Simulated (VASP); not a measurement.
# NaSe (Fm-3m) in VASP: single point with PBEsol

Aim: the single point of NaSe with PBEsol.

Everything below comes from runs of VASP 6.6.1. Logs are shortened: lines on timing, memory, paths and dates and some standing lists are left out, and cuts for length are marked.

### 1 The cell of the first run

The structure is cubic, space group Fm-3m (No. 225). Conventional cell: a = 5.987 Å, b = 5.987 Å, c = 5.987 Å, α = 90.00°, β = 90.00°, γ = 90.00°. Within 3.9 Å of Na (site symmetry m-3m) lie 6 Se at 2.99 Å. Se (site symmetry m-3m) has 6 Na at 2.99 Å within 3.9 Å.

### 2 Single point, PBEsol

The input, INCAR:

```
SYSTEM = NaSe
PREC = Accurate ; ENCUT = 520
EDIFF = 1E-6 ; ISMEAR = -1
SIGMA = 0.1 ; LREAL = .False.
LASPH = .True. ; NELM = 100
ALGO = Normal ; ISIF = 2
LWAVE = .False. ; LCHARG = .False.
GGA = PS ; NBANDS = 14
```

The input, KPOINTS:

```
regular mesh
0
Gamma
  7 7 7
  0 0 0
```

The input, POSCAR:

```
NaSe
1.0
    0.0000000000      2.9932610000      2.9932610000
    2.9932610000      0.0000000000      2.9932610000
    2.9932610000      2.9932610000      0.0000000000
Na Se
1 1
Direct
    0.0000000000      0.0000000000      0.0000000000
    0.5000000000      0.5000000000      0.5000000000
```

Potentials or basis: VASP PAW PBE potentials, release 64 (Na_pv, Se).

The run is started by

```console
cat potpaw_PBE.64/Na_pv/POTCAR potpaw_PBE.64/Se/POTCAR > POTCAR
mpirun -np 1 vasp_std > vasp.out
```

OUTCAR:

```text
SYSTEM = NaSe
   PREC = Accurate
   ENCUT = 520
   EDIFF = 1E-6
   ISMEAR = -1
   LREAL = .False.
   LASPH = .True.
   NELM = 100
   ISIF = 2
   GGA = PS

 ion  position               nearest neighbor table
   1  0.000  0.000  0.000-
   2  0.500  0.500  0.500-

  LATTYP: Found a face centered cubic cell.
 ALAT       =     5.9865220000

  Lattice vectors:

 A1 = (   0.0000000000,   2.9932610000,   2.9932610000)
 A2 = (   2.9932610000,   0.0000000000,   2.9932610000)
 A3 = (   2.9932610000,   2.9932610000,   0.0000000000)

Analysis of symmetry for initial positions (statically):
=====================================================================
 Subroutine PRICEL returns:
 Original cell was already a primitive cell.

 Routine SETGRP: Setting up the symmetry group for a
 face centered cubic supercell.

 Subroutine GETGRP returns: Found 48 space group operations
 (whereof 48 operations were pure point group operations)
 out of a pool of 48 trial point group operations.

The static configuration has the point symmetry O_h .

Analysis of symmetry for dynamics (positions and initial velocities):
=====================================================================
 Subroutine PRICEL returns:
 Original cell was already a primitive cell.

 Routine SETGRP: Setting up the symmetry group for a
 face centered cubic supercell.

 Subroutine GETGRP returns: Found 48 space group operations
 (whereof 48 operations were pure point group operations)
 out of a pool of 48 trial point group operations.

The dynamic configuration has the point symmetry O_h .

 Subroutine INISYM returns: Found 48 space group operations
 (whereof 48 operations are pure point group operations),
 and found     1 'primitive' translations

----------------------------------------------------------------------------------------

                                     Primitive cell

  volume of cell :      53.6369

  direct lattice vectors                    reciprocal lattice vectors
     0.000000000  2.993261000  2.993261000    -0.167041898  0.167041898  0.167041898
     2.993261000  0.000000000  2.993261000     0.167041898 -0.167041898  0.167041898
     2.993261000  2.993261000  0.000000000     0.167041898  0.167041898 -0.167041898

  length of vectors
     4.233110302  4.233110302  4.233110302     0.289325055  0.289325055  0.289325055

  position of ions in fractional coordinates (direct lattice)
     0.000000000  0.000000000  0.000000000
     0.500000000  0.500000000  0.500000000

  ion indices of the primitive-cell ions
   primitive index   ion index
                 1           1
                 2           2

----------------------------------------------------------------------------------------

 KPOINTS: regular mesh

Automatic generation of k-mesh.
 Grid dimensions read from file:
 generate k-points for:    7    7    7

 Generating k-lattice:

  Cartesian coordinates                     Fractional coordinates (reciprocal lattice)
    -0.023863128  0.023863128  0.023863128     0.142857143  0.000000000  0.000000000
     0.023863128 -0.023863128  0.023863128     0.000000000  0.142857143  0.000000000
     0.023863128  0.023863128 -0.023863128     0.000000000  0.000000000  0.142857143

  Length of vectors
     0.041332151  0.041332151  0.041332151

  Shift w.r.t. Gamma in fractional coordinates (k-lattice)
     0.000000000  0.000000000  0.000000000

 Subroutine IBZKPT returns following result:
 ===========================================

 Found     20 irreducible k-points:

 Following reciprocal coordinates:
            Coordinates               Weight
  0.000000  0.000000  0.000000      1.000000
  0.142857  0.000000  0.000000      8.000000
  0.285714  0.000000  0.000000      8.000000
  0.428571  0.000000  0.000000      8.000000
  0.142857  0.142857  0.000000      6.000000
  0.285714  0.142857  0.000000     24.000000
[... 12 lines left out ...]
 -0.428571  0.428571  0.142857     24.000000
 -0.285714  0.428571  0.142857     24.000000
   k-points           NKPTS =     20   k-points in BZ     NKDIM =     20   number of bands    NBANDS=     14
   number of dos      NEDOS =    301   number of ions     NIONS =      2
   total plane-waves  NPLWV =  32768
   dimension x,y,z NGX =    32 NGY =   32 NGZ =   32
   dimension x,y,z NGXF=    64 NGYF=   64 NGZF=   64
   ions per type =               1   1
   NGX,Y,Z   is equivalent  to a cutoff of  12.57, 12.57, 12.57 a.u.
   NGXF,Y,Z  is equivalent  to a cutoff of  25.13, 25.13, 25.13 a.u.
 SYSTEM =  NaSe
   PREC   = accura    normal or accurate (medium, high low for compatibility)
   ISTART =      0    job   : 0-new  1-cont  2-samecut
   ICHARG =      2    charge: 1-file 2-atom 10-const
   ISPIN  =      1    spin polarized calculation?
   LNONCOLLINEAR =      F non collinear calculations
   LSORBIT =      F    spin-orbit coupling
   LASPH  =      T    aspherical Exc in radial PAW
   ENCUT  =  520.0 eV  38.22 Ry    6.18 a.u.   7.87  7.87  7.87*2*pi/ulx,y,z
   NELM   =    100;   NELMIN=  2; NELMDL= -5     # of ELM steps
   EDIFF  = 0.1E-05   stopping-criterion for ELM
   LREAL  =      F    real-space projection
   EDIFFG = 0.1E-04   stopping-criterion for IOM
   NSW    =      0    number of steps for IOM
   IBRION =     -1    ionic relax: 0-MD 1-quasi-New 2-CG
   NFREE  =      0    steps in history (QN), initial steepest desc. (CG)
   ISIF   =      2    stress and relaxation
   ISYM   =      2    0-nonsym 1-usesym 2-fastsym
   POTIM  = 0.5000    time-step for ionic-motion
   TEBEG  =    0.0;   TEEND  =   0.0 temperature during run
   PSTRESS=    0.0 pullay stress
   NELECT =      13.0000    total number of electrons
   NUPDOWN=      -1.0000    fix difference up-down
   EMIN   =  10.00;   EMAX   =-10.00  energy-range for DOS
   EFERMI =   0.00;   METHOD = LEGACY
   ISMEAR =    -1;   SIGMA  =   0.10  broadening in eV -4-tet -1-fermi 0-gaus
   EFERMI_NEDOS =   21; number of points for ismear=-14 and -15
   IALGO  =     38    algorithm
   IMIX   =      4    mixing-type and parameters
     AMIX     =   0.40;   BMIX     =  1.00
     AMIX_MAG =   1.60;   BMIX_MAG =  1.00
  volume/ion in A,a.u.               =      26.82       180.98
  Fermi-wavevector in a.u.,A,eV,Ry     =   1.020708  1.928858 14.175149  1.041844
  Thomas-Fermi vector in A             =   2.154292
   LORBIT       =      0    0 simple, 1 ext, 2 COOP (PROOUT), +10 PAW based schemes
   GGA     = PS    functional components
   LHFCALC =     F    Hartree Fock is set to
   AEXX    =    0.0000 exact exchange contribution
   IVDW    =     0    specifies the selected vdW correction
   LEPSILON=     F    determine dielectric tensor
   LRPA    =     F    only Hartree local field effects (RPA)
 non-spin polarized calculation
  energy-cutoff  :      520.00
  volume of cell :       53.64
 maximum number of plane-waves:      1464
   NGX = 15   NGY = 15   NGZ = 15

 number of electron      13.0000003 magnetization

 Free energy of the ion-electron system (eV)
  ---------------------------------------------------
  ext. energy  EPLUGINS =         0.00000000
  ---------------------------------------------------
  free energy    TOTEN  =        -6.00045859 eV

  energy without entropy =       -5.89274990  energy(sigma->0) =       -5.94660424

 E-fermi :  -0.0409     XC(G=0):  -8.2512

 val. band max:       -0.0465198488   @ k =  -0.4286   0.1429   0.0000
 cond. band min:       0.0048780382   @ k =   0.2857   0.1429   0.0000
 fundamental gap:      0.0513978870
 Fermi energy:        -0.0409494779

 k-point     1 :       0.0000    0.0000    0.0000
  band No.  band energies     occupation
      1     -22.0518      2.00000
      2     -22.0518      2.00000
      3     -22.0518      2.00000
      4     -11.4494      2.00000
      5       0.3988      0.02433
      6       0.3988      0.02433
      7       0.3988      0.02433
      8       3.6841      0.00000
      9       8.6534      0.00000
     10       8.6534      0.00000
     11       8.6534      0.00000
     12      10.9591      0.00000
     13      10.9591      0.00000
     14      11.3774      0.00000

 k-point     2 :       0.1429    0.0000    0.0000
  band No.  band energies     occupation
      1     -22.0547      2.00000
      2     -22.0520      2.00000
      3     -22.0520      2.00000
      4     -11.3707      2.00000
      5      -0.3585      1.91984
      6       0.3229      0.05126
      7       0.3229      0.05126
      8       4.4683      0.00000
      9       8.1045      0.00000
     10       8.8908      0.00000
     11       8.8908      0.00000
     12      10.4794      0.00000
     13      10.4794      0.00000
     14      12.3847      0.00000

 k-point     3 :       0.2857    0.0000    0.0000
  band No.  band energies     occupation
      1     -22.0611      2.00000
      2     -22.0525      2.00000
      3     -22.0525      2.00000
      4     -11.1833      2.00000
      5      -1.5159      2.00000
      6       0.1637      0.22885
      7       0.1637      0.22885
      8       5.2426      0.00000
      9       8.3504      0.00000
     10       8.7693      0.00000
     11       8.7693      0.00000
     12      11.0265      0.00000
     13      11.0265      0.00000
     14      11.8592      0.00000
[... 256 lines left out ...]
 k-point    19 :      -0.4286    0.4286    0.1429
  band No.  band energies     occupation
      1     -22.0621      2.00000
      2     -22.0575      2.00000
      3     -22.0563      2.00000
      4     -10.9110      2.00000
      5      -1.7915      2.00000
      6      -0.8466      1.99937
      7      -0.5843      1.99130
      8       6.0467      0.00000
      9       6.6349      0.00000
     10       8.8684      0.00000
     11      10.5036      0.00000
     12      12.4251      0.00000
     13      13.5696      0.00000
     14      14.7718      0.00000

 k-point    20 :      -0.2857    0.4286    0.1429
  band No.  band energies     occupation
      1     -22.0603      2.00000
      2     -22.0603      2.00000
      3     -22.0559      2.00000
      4     -10.8925      2.00000
      5      -1.4892      2.00000
      6      -1.4048      2.00000
      7      -0.5531      1.98814
      8       6.5010      0.00000
      9       7.5871      0.00000
     10       8.5039      0.00000
     11       9.2893      0.00000
     12      12.2605      0.00000
     13      12.9991      0.00000
     14      15.2452      0.00000

------------------------ aborting loop because EDIFF is reached ----------------------------------------

  FORCE on cell =-STRESS in cart. coord.  units (eV):
  Direction    XX          YY          ZZ          XY          YZ          ZX
  --------------------------------------------------------------------------------------
  -------------------------------------------------------------------------------------
  Total       -0.5170942     -0.5170942     -0.5170942      0.0000000     -0.0000000     -0.0000000
  in kB      -15.4460153    -15.4460153    -15.4460153      0.0000000     -0.0000000     -0.0000000
  external PRESSURE =     -15.4460153 kB  Pullay stress =       0.0000000 kB

 VOLUME and BASIS-vectors are now :
 -----------------------------------------------------------------------------
  energy-cutoff  :      520.00
  volume of cell :       53.64
      direct lattice vectors                 reciprocal lattice vectors
     0.000000000  2.993261000  2.993261000    -0.167041898  0.167041898  0.167041898
     2.993261000  0.000000000  2.993261000     0.167041898 -0.167041898  0.167041898
     2.993261000  2.993261000  0.000000000     0.167041898  0.167041898 -0.167041898

 POSITION                                       TOTAL-FORCE (eV/Angst)
 -----------------------------------------------------------------------------------
      0.00000      0.00000      0.00000         0.000000      0.000000      0.000000
      2.99326      2.99326      2.99326         0.000000      0.000000      0.000000
 -----------------------------------------------------------------------------------
    total drift:                                0.000000     -0.000000     -0.000000

  FREE ENERGIE OF THE ION-ELECTRON SYSTEM (eV)
  ---------------------------------------------------
  free  energy   TOTEN  =        -6.0004585854 eV

  energy  without entropy=       -5.8927498971  energy(sigma->0) =       -5.94660424
```

It took 17 s on 1 thread of Intel Xeon 8259CL, shared host; peak memory 0.18 GiB.

What came out:

| Quantity | Value |
| --- | --- |
| Free energy | -6.0005 eV |
| Pressure | -1.5 GPa |
| Band gap on the k mesh | zero (an odd number of electrons rules out a gap without spin polarisation) |

Levels at points of the mesh, in eV from the Fermi level:
```
           k point  band 4  band 5  band 6  band 7  band 8  band 9  band 10  band 11
(0.00, 0.00, 0.00)  -11.41    0.44    0.44    0.44    3.73    8.69     8.69     8.69
```

Caveat: the PAW data sets were made with another functional, which shifts forces and pressure a little.
